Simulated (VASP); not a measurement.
# LiMg in VASP: further runs

Runs on LiMg. Level: r2SCAN. Tasks: single point.

Everything below comes from runs of VASP 6.6.1. Logs are shortened: lines on timing, memory, paths and dates and some standing lists are left out, and cuts for length are marked.

### Step 1. The cell of the first run

The typed cell holds 2 atoms: a = 3.478 Å, b = 3.478 Å, c = 3.477 Å, α = 90.00°, β = 90.00°, γ = 90.00°.

### Step 2. Single point, r2SCAN

POSCAR reads:

```
LiMg
1.0
    3.4779661862      0.0000000000      0.0000000000
    0.0000000000      3.4779661862      0.0000000000
    0.0000000000      0.0000000000      3.4770289652
Li Mg
1 1
Direct
    0.0000000000      0.0000000000      0.0000000000
    0.5000000000      0.5000000000      0.5000000000
```

INCAR.step1 reads:

```
SYSTEM = LiMg
ALGO = Normal
EDIFF = 1E-4
ENCUT = 520
GGA = PE
ISMEAR = 0
LASPH = .TRUE.
LCHARG = .FALSE.
LREAL = .FALSE.
LWAVE = .TRUE.
NBANDS = 10
NELM = 60
PREC = Accurate
SIGMA = 0.1
```

INCAR.step2 reads:

```
SYSTEM = LiMg
ALGO = Normal
EDIFF = 1E-6
ENCUT = 520
ISIF = 2
ISMEAR = 0
ISTART = 1
LASPH = .TRUE.
LCHARG = .FALSE.
LMIXTAU = .TRUE.
LREAL = .FALSE.
LWAVE = .FALSE.
METAGGA = R2SCAN
NBANDS = 10
NELM = 60
PREC = Accurate
SIGMA = 0.1
```

KPOINTS reads:

```
k-points
0
G
  12 12 12
  0 0 0
```

Potentials or basis: VASP PAW PBE potentials, release 64 (Li_sv, Mg).

Started as:

```bash
> cat potpaw_PBE.64/Li_sv/POTCAR potpaw_PBE.64/Mg/POTCAR > POTCAR
> cp INCAR.step1 INCAR
> mpirun -np 1 vasp_std > vasp.out
> cp INCAR.step2 INCAR
> mpirun -np 1 vasp_std > vasp.out
```

OUTCAR:

```text
SYSTEM = LiMg
   EDIFF = 1E-6
   ENCUT = 520
   ISIF = 2
   ISMEAR = 0
   ISTART = 1
   LASPH = .TRUE.
   LREAL = .FALSE.
   METAGGA = R2SCAN
   NELM = 60
   PREC = Accurate

 ion  position               nearest neighbor table
   1  0.000  0.000  0.000-   2 3.01   2 3.01   2 3.01   2 3.01   2 3.01   2 3.01   2 3.01   2 3.01

   2  0.500  0.500  0.500-   1 3.01   1 3.01   1 3.01   1 3.01   1 3.01   1 3.01   1 3.01   1 3.01

  LATTYP: Found a simple tetragonal cell.
 ALAT       =     3.4779661862
 C/A-ratio  =     0.9997305261

  Lattice vectors:

 A1 = (   3.4779661862,   0.0000000000,   0.0000000000)
 A2 = (   0.0000000000,   3.4779661862,   0.0000000000)
 A3 = (   0.0000000000,   0.0000000000,   3.4770289652)

Analysis of symmetry for initial positions (statically):
=====================================================================
 Subroutine PRICEL returns:
 Original cell was already a primitive cell.

 Routine SETGRP: Setting up the symmetry group for a
 simple tetragonal supercell.

 Subroutine GETGRP returns: Found 16 space group operations
 (whereof 16 operations were pure point group operations)
 out of a pool of 16 trial point group operations.

The static configuration has the point symmetry D_4h.

Analysis of symmetry for dynamics (positions and initial velocities):
=====================================================================
 Subroutine PRICEL returns:
 Original cell was already a primitive cell.

 Routine SETGRP: Setting up the symmetry group for a
 simple tetragonal supercell.

 Subroutine GETGRP returns: Found 16 space group operations
 (whereof 16 operations were pure point group operations)
 out of a pool of 16 trial point group operations.

The dynamic configuration has the point symmetry D_4h.

 Subroutine INISYM returns: Found 16 space group operations
 (whereof 16 operations are pure point group operations),
 and found     1 'primitive' translations

----------------------------------------------------------------------------------------

                                     Primitive cell

  volume of cell :      42.0590

  direct lattice vectors                    reciprocal lattice vectors
     3.477966186  0.000000000  0.000000000     0.287524359  0.000000000  0.000000000
     0.000000000  3.477966186  0.000000000     0.000000000  0.287524359  0.000000000
     0.000000000  0.000000000  3.477028965     0.000000000  0.000000000  0.287601861

  length of vectors
     3.477966186  3.477966186  3.477028965     0.287524359  0.287524359  0.287601861
[... 88 lines left out ...]
   ISYM   =      2    0-nonsym 1-usesym 2-fastsym
   POTIM  = 0.5000    time-step for ionic-motion
   TEBEG  =    0.0;   TEEND  =   0.0 temperature during run
   PSTRESS=    0.0 pullay stress
   NELECT =       5.0000    total number of electrons
   NUPDOWN=      -1.0000    fix difference up-down
   EMIN   =  10.00;   EMAX   =-10.00  energy-range for DOS
   EFERMI =   0.00;   METHOD = LEGACY
   ISMEAR =     0;   SIGMA  =   0.10  broadening in eV -4-tet -1-fermi 0-gaus
   EFERMI_NEDOS =   21; number of points for ismear=-14 and -15
   IALGO  =     38    algorithm
   IMIX   =      4    mixing-type and parameters
     AMIX     =   0.40;   BMIX     =  1.00
     AMIX_MAG =   1.60;   BMIX_MAG =  1.00
  volume/ion in A,a.u.               =      21.03       141.91
  Fermi-wavevector in a.u.,A,eV,Ry     =   0.804968  1.521169  8.816209  0.647973
  Thomas-Fermi vector in A             =   1.913124
   LORBIT       =      0    0 simple, 1 ext, 2 COOP (PROOUT), +10 PAW based schemes
   METAGGA = R2SCAN    functional components
   LHFCALC =     F    Hartree Fock is set to
   AEXX    =    0.0000 exact exchange contribution
   IVDW    =     0    specifies the selected vdW correction
   LEPSILON=     F    determine dielectric tensor
   LRPA    =     F    only Hartree local field effects (RPA)
 non-spin polarized calculation
 Gauss-broadening in eV      SIGMA  =   0.10
  energy-cutoff  :      520.00
  volume of cell :       42.06
 maximum number of plane-waves:      1149
 NGX is ok and might be reduce to    28
   NGX = 13   NGY = 13   NGZ = 13

 number of electron       5.0000009 magnetization

 Free energy of the ion-electron system (eV)
  ---------------------------------------------------
  ext. energy  EPLUGINS =         0.00000000
  ---------------------------------------------------
  free energy    TOTEN  =        -6.64155093 eV

  energy without entropy =       -6.63831876  energy(sigma->0) =       -6.63993484

 E-fermi :   1.6216     XC(G=0):  -8.4287

 val. band max:        1.5889465727   @ k =   0.3333   0.3333   0.5000
 cond. band min:       1.7128621848   @ k =   0.3333   0.3333   0.0000
 fundamental gap:      0.1239156121
 Fermi energy:         1.6215836396

 k-point     1 :       0.0000    0.0000    0.0000
  band No.  band energies     occupation
      1     -46.1241      2.00000
      2      -4.1778      2.00000
      3       6.9855      0.00000
      4       6.9855      0.00000
      5       6.9923      0.00000
      6       7.7198      0.00000
      7       7.7231      0.00000
      8      13.9379      0.00000
      9      18.5486      0.00000
     10      18.5504      0.00000
[... 287 lines left out ...]
 k-point    24 :       0.4167    0.3333    0.0000
  band No.  band energies     occupation
      1     -46.1214      2.00000
      2      -0.9038      2.00000
      3       1.0516      2.00000
      4       3.6743      0.00000
      5       5.6755      0.00000
      6      10.4013      0.00000
      7      12.5865      0.00000
      8      12.6780      0.00000
      9      14.2572      0.00000
     10      14.6376      0.00000

 [... further k-points ...]

------------------------ aborting loop because EDIFF is reached ----------------------------------------

  FORCE on cell =-STRESS in cart. coord.  units (eV):
  Direction    XX          YY          ZZ          XY          YZ          ZX
  --------------------------------------------------------------------------------------
  -------------------------------------------------------------------------------------
  Total       -0.3411078     -0.3411078     -0.3392566      0.0000000      0.0000000      0.0000000
  in kB      -12.9940099    -12.9940099    -12.9234932      0.0000000      0.0000000      0.0000000
  external PRESSURE =     -12.9705043 kB  Pullay stress =       0.0000000 kB

 VOLUME and BASIS-vectors are now :
 -----------------------------------------------------------------------------
  energy-cutoff  :      520.00
  volume of cell :       42.06
      direct lattice vectors                 reciprocal lattice vectors
     3.477966186  0.000000000  0.000000000     0.287524359  0.000000000  0.000000000
     0.000000000  3.477966186  0.000000000     0.000000000  0.287524359  0.000000000
     0.000000000  0.000000000  3.477028965     0.000000000  0.000000000  0.287601861

 POSITION                                       TOTAL-FORCE (eV/Angst)
 -----------------------------------------------------------------------------------
      0.00000      0.00000      0.00000         0.000000      0.000000      0.000000
      1.73898      1.73898      1.73851         0.000000      0.000000      0.000000
 -----------------------------------------------------------------------------------
    total drift:                               -0.000000     -0.000000     -0.000000

  FREE ENERGIE OF THE ION-ELECTRON SYSTEM (eV)
  ---------------------------------------------------
  free  energy   TOTEN  =        -6.6415509256 eV

  energy  without entropy=       -6.6383187566  energy(sigma->0) =       -6.63993484
```

OSZICAR.step1:

```text
N       E                     dE             d eps       ncg     rms          rms(c)
DAV:   1     0.252932152090E+01    0.25293E+01   -0.12880E+03  3920   0.370E+02
DAV:   2    -0.334730680214E+01   -0.58766E+01   -0.57028E+01  5032   0.616E+01
DAV:   3    -0.358189398208E+01   -0.23459E+00   -0.23337E+00  5334   0.825E+00
DAV:   4    -0.358868937441E+01   -0.67954E-02   -0.67934E-02  5128   0.138E+00
DAV:   5    -0.358884286645E+01   -0.15349E-03   -0.15349E-03  5066   0.181E-01    0.903E-01
DAV:   6    -0.355525612176E+01    0.33587E-01   -0.10893E-02  4684   0.318E-01    0.566E-01
DAV:   7    -0.353220315149E+01    0.23053E-01   -0.33714E-02  4718   0.541E-01    0.498E-02
DAV:   8    -0.353229649083E+01   -0.93339E-04   -0.11683E-03  4582   0.178E-01    0.130E-02
DAV:   9    -0.353229467425E+01    0.18166E-05   -0.10059E-05  2910   0.202E-02
   1 F= -.35322947E+01 E0= -.35304481E+01  d E =-.369319E-02
```

It took 4.5 min on 1 thread of AMD EPYC 7R13, shared host; peak memory 0.23 GiB.

Results:

- Free energy: -6.6416 eV
- Band gap on the k mesh: zero (an odd number of electrons rules out a gap without spin polarisation)

Caveat: the cutoff is under 1.25 times the usual one of these potentials, so pressure, stress and relaxed cells hold a basis-set (Pulay) error; the PAW data sets were made with another functional, which shifts forces and pressure a little.

### Step 3. Single point, r2SCAN

This run uses another cell than the first one, of 15.39 Å³/atom.

POSCAR reads:

```
LiMg
1.0
    3.1337691254      0.0000000000      0.0000000000
    0.0000000000      3.1337691254      0.0000000000
    0.0000000000      0.0000000000      3.1334446718
Li Mg
1 1
Direct
    0.0000000000      0.0000000000      0.0000000000
    0.5000000000      0.5000000000      0.5000000000
```

INCAR.step1 reads:

```
SYSTEM = LiMg
PREC = Accurate
ENCUT = 520
ISMEAR = 0
SIGMA = 0.1
LREAL = .FALSE.
LASPH = .TRUE.
NELM = 60
NBANDS = 10
GGA = PE
ALGO = Normal
EDIFF = 1E-4
LWAVE = .TRUE.
LCHARG = .FALSE.
```

INCAR.step2 reads:

```
SYSTEM = LiMg
PREC = Accurate
ENCUT = 520
EDIFF = 1E-6
ISMEAR = 0
SIGMA = 0.1
LREAL = .FALSE.
LASPH = .TRUE.
NELM = 60
ALGO = Normal
ISIF = 2
LWAVE = .FALSE.
LCHARG = .FALSE.
METAGGA = R2SCAN
LMIXTAU = .TRUE.
NBANDS = 10
ISTART = 1
```

KPOINTS reads:

```
regular mesh
0
G
  14 14 14
  0 0 0
```

Potentials or basis: VASP PAW PBE potentials, release 64 (Li_sv, Mg).

Started as:

```bash
> cat potpaw_PBE.64/Li_sv/POTCAR potpaw_PBE.64/Mg/POTCAR > POTCAR
> cp INCAR.step1 INCAR
> mpirun -np 1 vasp_std > vasp.out
> cp INCAR.step2 INCAR
> mpirun -np 1 vasp_std > vasp.out
```

It took 2 min on 1 thread of AMD EPYC 7R13, shared host; peak memory 0.22 GiB.

The run converged. Its results:

```
Free energy            : -6.3656 eV
Band gap on the k mesh : zero (an odd number of electrons rules out a gap without spin polarisation)
```

Levels at points of the mesh, in eV from the Fermi level:
```
           k point  band 1  band 2  band 3  band 4  band 5  band 6
(0.00, 0.00, 0.00)  -47.29   -6.61    6.73    6.73    6.73    6.94
(0.50, 0.00, 0.00)  -47.29   -3.86   -2.29    9.45    9.45   10.03
(0.50, 0.50, 0.00)  -47.28   -0.76   -0.76    1.24    2.89   12.97
(0.00, 0.00, 0.50)  -47.29   -3.86   -2.29    9.45    9.45   10.03
(0.50, 0.00, 0.50)  -47.28   -0.76   -0.76    1.24    2.89   12.97
(0.50, 0.50, 0.50)  -47.28    2.61    2.61    2.61    3.51    3.51
```

Caveat: the cutoff is under 1.25 times the usual one of these potentials, so pressure, stress and relaxed cells hold a basis-set (Pulay) error; the PAW data sets were made with another functional, which shifts forces and pressure a little.

The gap in the log of VASP goes by the Fermi energy; the results here count the filled bands.